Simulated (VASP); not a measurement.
# ThSiO4 (P2_1/c) in VASP: electric field gradients with r2SCAN

Aim: the electric field gradients of ThSiO4 with r2SCAN.

Program: VASP 6.6.1. These are calculated values, not measurements. Logs are shortened: lines on timing, memory, paths and dates and some standing lists are left out, and cuts for length are marked.

### 1 The cell of the first run

It takes space group P2_1/c (No. 14, monoclinic). Conventional cell: a = 6.500 Å, b = 6.974 Å, c = 8.097 Å, α = 90.00°, β = 125.95°, γ = 90.00°. Within 4.2 Å of Th (site symmetry 1) lie 13 O at 2.39 to 4.12 Å and 7 Si at 3.20 to 3.79 Å and 3 Th at 4.08 to 4.11 Å. Si (site symmetry 1) has 4 O at 1.63 to 1.64 Å within 2.2 Å. O (site symmetry 1) has 1 Si at 1.64 Å within 2.2 Å. Within 2.2 Å of O (site symmetry 1) lie 1 Si at 1.64 Å. O (site symmetry 1) has 1 Si at 1.63 Å within 2.2 Å. O (site symmetry 1) has 1 Si at 1.64 Å within 2.2 Å.

### 2 Electric field gradients, r2SCAN

POSCAR reads:

```
ThSiO4
1.0
    6.5000000000      0.0000000000      0.0000000000
    0.0000000000      6.9740000000      0.0000000000
   -4.7533227984      0.0000000000      6.5552860161
Th Si O
4 4 16
Direct
    0.8160310478      0.1542151845      0.7173263951
    0.1839689522      0.6542151845      0.7826736049
    0.1839689522      0.8457848155      0.2826736049
    0.8160310478      0.3457848155      0.2173263951
    0.3104605091      0.1626770301      0.6980996130
    0.6895394909      0.6626770301      0.8019003870
    0.6895394909      0.8373229699      0.3019003870
    0.3104605091      0.3373229699      0.1980996130
    0.1065987271      0.3404622559      0.6111223538
    0.8934012729      0.8404622559      0.8888776462
    0.8934012729      0.6595377441      0.3888776462
    0.1065987271      0.1595377441      0.1111223538
    0.3460051394      0.1065769808      0.5197757920
    0.6539948606      0.6065769808      0.9802242080
    0.6539948606      0.8934230192      0.4802242080
    0.3460051394      0.3934230192      0.0197757920
    0.6043785451      0.2141082343      0.8813048391
    0.3956214549      0.7141082343      0.6186951609
    0.3956214549      0.7858917657      0.1186951609
    0.6043785451      0.2858917657      0.3813048391
    0.8233032699      0.4974336812      0.7505845797
    0.1766967301      0.9974336812      0.7494154203
    0.1766967301      0.5025663188      0.2494154203
    0.8233032699      0.0025663188      0.2505845797
```

INCAR.step1 reads:

```
  ALGO = Normal
  EDIFF = 1E-4
  ENCUT = 520
  GGA = PE
  ISMEAR = -1
  LASPH = T
  LCHARG = F
  LREAL = Auto
  LWAVE = T
  NBANDS = 98
  NELM = 100
  PREC = Accurate
  SIGMA = 0.02
```

INCAR.step2 reads:

```
  ALGO = Normal
  EDIFF = 1E-8
  ENCUT = 520
  ISIF = 2
  ISMEAR = -1
  ISTART = 1
  LASPH = T
  LCHARG = F
  LEFG = T
  LMIXTAU = T
  LREAL = Auto
  LWAVE = F
  METAGGA = R2SCAN
  NBANDS = 98
  NELM = 100
  PREC = Accurate
  SIGMA = 0.02
```

KPOINTS reads:

```
k-points
0
Gamma
  4 3 3
```

Potentials or basis: VASP PAW PBE potentials, release 64 (Th, Si, O).

Command:

```bash
> cat potpaw_PBE.64/Th/POTCAR potpaw_PBE.64/Si/POTCAR potpaw_PBE.64/O/POTCAR > POTCAR
> cp INCAR.step1 INCAR
> mpirun -np 1 vasp_std > vasp.out
> cp INCAR.step2 INCAR
> mpirun -np 1 vasp_std > vasp.out
```

OUTCAR:

```text
EDIFF = 1E-8
   ENCUT = 520
   ISIF = 2
   ISMEAR = -1
   ISTART = 1
   LASPH = T
   LREAL = Auto
   METAGGA = R2SCAN
   NELM = 100
   PREC = Accurate

 ion  position               nearest neighbor table
   1  0.816  0.154  0.717-  15 2.39  20 2.40  21 2.41  17 2.44  22 2.46  10 2.48  13 2.50  12 2.58
                             9 2.81   5 3.20   5 3.31
   2  0.184  0.654  0.783-  16 2.39  19 2.40  22 2.41  18 2.44  21 2.46   9 2.48  14 2.50  11 2.58
                            10 2.81   6 3.20   6 3.31
   3  0.184  0.846  0.283-  13 2.39  18 2.40  23 2.41  19 2.44  24 2.46  12 2.48  15 2.50  10 2.58
                            11 2.81   7 3.20   7 3.31
   4  0.816  0.346  0.217-  14 2.39  17 2.40  24 2.41  20 2.44  23 2.46  11 2.48  16 2.50   9 2.58
                            12 2.81   8 3.20   8 3.31
   5  0.310  0.163  0.698-  17 1.63  22 1.64  13 1.64   9 1.64   1 3.20   1 3.31
   6  0.690  0.663  0.802-  18 1.63  21 1.64  14 1.64  10 1.64   2 3.20   2 3.31
   7  0.690  0.837  0.302-  19 1.63  24 1.64  15 1.64  11 1.64   3 3.20   3 3.31
   8  0.310  0.337  0.198-  20 1.63  23 1.64  16 1.64  12 1.64   4 3.20   4 3.31
   9  0.107  0.340  0.611-   5 1.64   2 2.48   4 2.58   1 2.81
  10  0.893  0.840  0.889-   6 1.64   1 2.48   3 2.58   2 2.81
  11  0.893  0.660  0.389-   7 1.64   4 2.48   2 2.58   3 2.81
  12  0.107  0.160  0.111-   8 1.64   3 2.48   1 2.58   4 2.81
  13  0.346  0.107  0.520-   5 1.64   3 2.39   1 2.50
  14  0.654  0.607  0.980-   6 1.64   4 2.39   2 2.50
  15  0.654  0.893  0.480-   7 1.64   1 2.39   3 2.50
  16  0.346  0.393  0.020-   8 1.64   2 2.39   4 2.50
  17  0.604  0.214  0.881-   5 1.63   4 2.40   1 2.44
  18  0.396  0.714  0.619-   6 1.63   3 2.40   2 2.44
  19  0.396  0.786  0.119-   7 1.63   2 2.40   3 2.44
  20  0.604  0.286  0.381-   8 1.63   1 2.40   4 2.44
  21  0.823  0.497  0.751-   6 1.64   1 2.41   2 2.46
  22  0.177  0.997  0.749-   5 1.64   2 2.41   1 2.46
  23  0.177  0.503  0.249-   8 1.64   3 2.41   4 2.46
  24  0.823  0.003  0.251-   7 1.64   4 2.41   3 2.46

  LATTYP: Found a simple monoclinic cell.
 ALAT       =     6.5000000000
 B/A-ratio  =     1.0729230769
 C/A-ratio  =     1.0436923077
 COS(beta)  =    -0.2574701064

  Lattice vectors:

 A1 = (   6.5000000000,   0.0000000000,   0.0000000000)
 A2 = (   0.0000000000,  -6.9740000000,   0.0000000000)
 A3 = (  -1.7466772016,   0.0000000000,  -6.5552860161)

Analysis of symmetry for initial positions (statically):
=====================================================================
 Subroutine PRICEL returns:
 Original cell was already a primitive cell.

 Routine SETGRP: Setting up the symmetry group for a
 simple monoclinic supercell.

 Subroutine GETGRP returns: Found  4 space group operations
 (whereof  2 operations were pure point group operations)
 out of a pool of  4 trial point group operations.

The static configuration has the point symmetry S_2 .
 The point group associated with its full space group is C_2h.

Analysis of symmetry for dynamics (positions and initial velocities):
=====================================================================
 Subroutine PRICEL returns:
 Original cell was already a primitive cell.

 Routine SETGRP: Setting up the symmetry group for a
 simple monoclinic supercell.

 Subroutine GETGRP returns: Found  4 space group operations
 (whereof  2 operations were pure point group operations)
 out of a pool of  4 trial point group operations.

The dynamic configuration has the point symmetry S_2 .
 The point group associated with its full space group is C_2h.

 Subroutine INISYM returns: Found  4 space group operations
 (whereof  2 operations are pure point group operations),
 and found     1 'primitive' translations

----------------------------------------------------------------------------------------

                                     Primitive cell

  volume of cell :     297.1577

  direct lattice vectors                    reciprocal lattice vectors
     6.500000000  0.000000000  0.000000000     0.153846154  0.000000000  0.111555839
     0.000000000  6.974000000  0.000000000     0.000000000  0.143389733  0.000000000
    -4.753322798  0.000000000  6.555286016     0.000000000  0.000000000  0.152548645

  length of vectors
     6.500000000  6.974000000  8.097274380     0.190035113  0.143389733  0.152548645

  position of ions in fractional coordinates (direct lattice)
     0.816031048  0.154215185  0.717326395
[... 103 lines left out ...]
   ISTART =      1    job   : 0-new  1-cont  2-samecut
   ICHARG =      0    charge: 1-file 2-atom 10-const
   ISPIN  =      1    spin polarized calculation?
   LNONCOLLINEAR =      F non collinear calculations
   LSORBIT =      F    spin-orbit coupling
   LASPH  =      T    aspherical Exc in radial PAW
   ENCUT  =  520.0 eV  38.22 Ry    6.18 a.u.  12.09 12.97 15.06*2*pi/ulx,y,z
   NELM   =    100;   NELMIN=  2; NELMDL=  0     # of ELM steps
   EDIFF  = 0.1E-07   stopping-criterion for ELM
   LREAL  =      T    real-space projection
   EDIFFG = 0.1E-06   stopping-criterion for IOM
   NSW    =      0    number of steps for IOM
   IBRION =     -1    ionic relax: 0-MD 1-quasi-New 2-CG
   NFREE  =      0    steps in history (QN), initial steepest desc. (CG)
   ISIF   =      2    stress and relaxation
   ISYM   =      2    0-nonsym 1-usesym 2-fastsym
   POTIM  = 0.5000    time-step for ionic-motion
   TEBEG  =    0.0;   TEEND  =   0.0 temperature during run
   PSTRESS=    0.0 pullay stress
   NELECT =     160.0000    total number of electrons
   NUPDOWN=      -1.0000    fix difference up-down
   EMIN   =  10.00;   EMAX   =-10.00  energy-range for DOS
   EFERMI =   0.00;   METHOD = LEGACY
   ISMEAR =    -1;   SIGMA  =   0.02  broadening in eV -4-tet -1-fermi 0-gaus
   EFERMI_NEDOS =   21; number of points for ismear=-14 and -15
   IALGO  =     38    algorithm
   IMIX   =      4    mixing-type and parameters
     AMIX     =   0.40;   BMIX     =  1.00
     AMIX_MAG =   1.60;   BMIX_MAG =  1.00
  volume/ion in A,a.u.               =      12.38        83.55
  Fermi-wavevector in a.u.,A,eV,Ry     =   1.331841  2.516815 24.134035  1.773802
  Thomas-Fermi vector in A             =   2.460822
   LORBIT       =      0    0 simple, 1 ext, 2 COOP (PROOUT), +10 PAW based schemes
   METAGGA = R2SCAN    functional components
   LHFCALC =     F    Hartree Fock is set to
   AEXX    =    0.0000 exact exchange contribution
   IVDW    =     0    specifies the selected vdW correction
   LEPSILON=     F    determine dielectric tensor
   LRPA    =     F    only Hartree local field effects (RPA)
 non-spin polarized calculation
  energy-cutoff  :      520.00
  volume of cell :      297.16
 maximum number of plane-waves:      8018
   NGX = 25   NGY = 25   NGZ = 31

 number of electron     160.0000002 magnetization

 Free energy of the ion-electron system (eV)
  ---------------------------------------------------
  ext. energy  EPLUGINS =         0.00000000
  ---------------------------------------------------
  free energy    TOTEN  =      -511.71526365 eV

  energy without entropy =     -511.71526365  energy(sigma->0) =     -511.71526365

 E-fermi :   4.4535     XC(G=0): -11.5237

 val. band max:        3.9805450256   @ k =   0.5000   0.0000   0.0000
 cond. band min:       9.4288728173   @ k =  -0.2500   0.0000   0.3333
 fundamental gap:      5.4483277917
 Fermi energy:         4.4535490124

 k-point     1 :       0.0000    0.0000    0.0000
  band No.  band energies     occupation
      1     -33.8618      2.00000
      2     -33.8264      2.00000
      3     -33.8220      2.00000
      4     -33.8187      2.00000
      5     -15.6047      2.00000
      6     -15.5130      2.00000
[... 1319 lines left out ...]
     91       9.8851      0.00000
     92       9.9258      0.00000
 [bands above 92 left out]

------------------------ aborting loop because EDIFF is reached ----------------------------------------

  FORCE on cell =-STRESS in cart. coord.  units (eV):
  Direction    XX          YY          ZZ          XY          YZ          ZX
  --------------------------------------------------------------------------------------
  -------------------------------------------------------------------------------------
  Total        0.2132183     -0.1070038     -0.4614354      0.0000000      0.0000000      0.1221731
  in kB        1.1496037     -0.5769297     -2.4879096      0.0000000      0.0000000      0.6587177
  external PRESSURE =      -0.6384118 kB  Pullay stress =       0.0000000 kB

 VOLUME and BASIS-vectors are now :
 -----------------------------------------------------------------------------
  energy-cutoff  :      520.00
  volume of cell :      297.16
      direct lattice vectors                 reciprocal lattice vectors
     6.500000000  0.000000000  0.000000000     0.153846154  0.000000000  0.111555839
     0.000000000  6.974000000  0.000000000     0.000000000  0.143389733  0.000000000
    -4.753322798  0.000000000  6.555286016     0.000000000  0.000000000  0.152548645

 POSITION                                       TOTAL-FORCE (eV/Angst)
 -----------------------------------------------------------------------------------
      1.89452      1.07550      4.70228         0.017110     -0.004084      0.022133
     -2.52450      4.56250      5.13065        -0.017110     -0.004084     -0.022133
     -0.14784      5.89850      1.85301        -0.017110      0.004084     -0.022133
      4.27118      2.41150      1.42464         0.017110      0.004084      0.022133
     -1.30030      1.13451      4.57624         0.030927      0.024177     -0.023462
      0.67032      4.62151      5.25669        -0.030927      0.024177      0.023462
[... 16 lines left out ...]
     -0.03702      3.50490      1.63499         0.269489     -0.269646     -0.102586
      4.16036      0.01790      1.64265        -0.269489     -0.269646      0.102586
 -----------------------------------------------------------------------------------
    total drift:                               -0.000000      0.000000      0.000000

  FREE ENERGIE OF THE ION-ELECTRON SYSTEM (eV)
  ---------------------------------------------------
  free  energy   TOTEN  =      -511.7152636453 eV

  energy  without entropy=     -511.7152636453  energy(sigma->0) =     -511.71526365

 Electric field gradients (V/A^2)
---------------------------------------------------------------------
 ion       V_xx      V_yy      V_zz      V_xy      V_xz      V_yz
---------------------------------------------------------------------
   1     205.482  -156.180   -49.302   193.713   118.365    34.923
   2     205.482  -156.180   -49.302  -193.713   118.365   -34.923
   3     205.482  -156.180   -49.302   193.713   118.365    34.923
   4     205.482  -156.180   -49.302  -193.713   118.365   -34.923
   5     -18.380    10.731     7.648    -3.398    -7.291     3.985
   6     -18.380    10.731     7.648     3.398    -7.291    -3.985
[... 16 lines left out ...]
  23      17.943    12.198   -30.141   -27.452    -6.917     2.562
  24      17.943    12.198   -30.141    27.452    -6.917    -2.562
---------------------------------------------------------------------

 Electric field gradients after diagonalization (V/A^2)
 (convention: |V_zz| > |V_xx| > |V_yy|)
----------------------------------------------------------------------
 ion       V_xx      V_yy      V_zz     asymmetry (V_yy - V_xx)/ V_zz
----------------------------------------------------------------------
   1    -241.743   -87.568   329.311       0.468
   2    -241.743   -87.568   329.311       0.468
   3    -241.743   -87.568   329.311       0.468
   4    -241.743   -87.568   329.311       0.468
   5      14.976     5.478   -20.454       0.464
   6      14.976     5.478   -20.454       0.464
[... 16 lines left out ...]
  23     -31.176   -12.137    43.313       0.440
  24     -31.176   -12.137    43.313       0.440
----------------------------------------------------------------------

           NMR quadrupolar parameters

 Cq : quadrupolar parameter    Cq=e*Q*V_zz/h
 eta: asymmetry parameters     (V_yy - V_xx)/ V_zz
 Q  : nuclear electric quadrupole moment in mb (millibarn)
----------------------------------------------------------------------
 ion       Cq(MHz)       eta       Q (mb)
----------------------------------------------------------------------
   1       0.796       0.468       1.000
   2       0.796       0.468       1.000
   3       0.796       0.468       1.000
   4       0.796       0.468       1.000
   5      -0.049       0.464       1.000
   6      -0.049       0.464       1.000
[... 16 lines left out ...]
  23       0.105       0.440       1.000
  24       0.105       0.440       1.000
----------------------------------------------------------------------
```

It took 35 min on 1 thread of AMD EPYC 9R45 (Zen 5), shared host; peak memory 0.59 GiB.

What came out:

```
Free energy                             : -511.7153 eV
Pressure                                : -0.1 GPa
Largest force                           : 0.395 eV/Å
Band gap on the k mesh                  : 5.45 eV (least direct gap 5.56 eV)
Largest electric field gradient by atom : Th +329.3; Si -20.5; O +30.5, +32.7, +40.4, +43.3 (each value once) V/Å²
```

Forces in eV/Å, atoms in the order of the input:
```
Th   0.017 -0.004  0.022
Th  -0.017 -0.004 -0.022
Th  -0.017  0.004 -0.022
Th   0.017  0.004  0.022
Si   0.031  0.024 -0.023
Si  -0.031  0.024  0.023
Si  -0.031 -0.024  0.023
Si   0.031 -0.024 -0.023
O    0.205 -0.297  0.146
O   -0.205 -0.297 -0.146
O   -0.205  0.297 -0.146
O    0.205  0.297  0.146
O   -0.258  0.085  0.245
O    0.258  0.085 -0.245
O    0.258 -0.085 -0.245
O   -0.258 -0.085  0.245
O   -0.245 -0.056 -0.285
O    0.245 -0.056  0.285
O    0.245  0.056  0.285
O   -0.245  0.056 -0.285
O   -0.269  0.270  0.103
O    0.269  0.270 -0.103
O    0.269 -0.270 -0.103
O   -0.269 -0.270  0.103
```

Electric field gradients, principal values (V/Å²):
```
atom    least    middle  greatest (by size)
1 Th  -87.568  -241.743             329.311
2 Th  -87.568  -241.743             329.311
3 Th  -87.568  -241.743             329.311
4 Th  -87.568  -241.743             329.311
5 Si    5.478    14.976             -20.454
6 Si    5.478    14.976             -20.454
7 Si    5.478    14.976             -20.454
8 Si    5.478    14.976             -20.454
 9 O  -10.384   -20.131              30.515
10 O  -10.384   -20.131              30.515
11 O  -10.384   -20.131              30.515
12 O  -10.384   -20.131              30.515
13 O   -8.067   -24.678              32.745
14 O   -8.067   -24.678              32.745
15 O   -8.067   -24.678              32.745
16 O   -8.067   -24.678              32.745
17 O   -9.034   -31.379              40.413
18 O   -9.034   -31.379              40.413
19 O   -9.034   -31.379              40.413
20 O   -9.034   -31.379              40.413
21 O  -12.137   -31.176              43.313
22 O  -12.137   -31.176              43.313
23 O  -12.137   -31.176              43.313
24 O  -12.137   -31.176              43.313
```

Caveat: without QUAD_EFG the Cq values of the log hold for a quadrupole moment of 1 mb, not for the nuclei; the PAW data sets were made with another functional, which shifts forces and pressure a little; spin-orbit coupling is left out, which moves the levels of the heavy elements; an odd mesh through Γ misses points on the zone boundary, where band edges can lie.
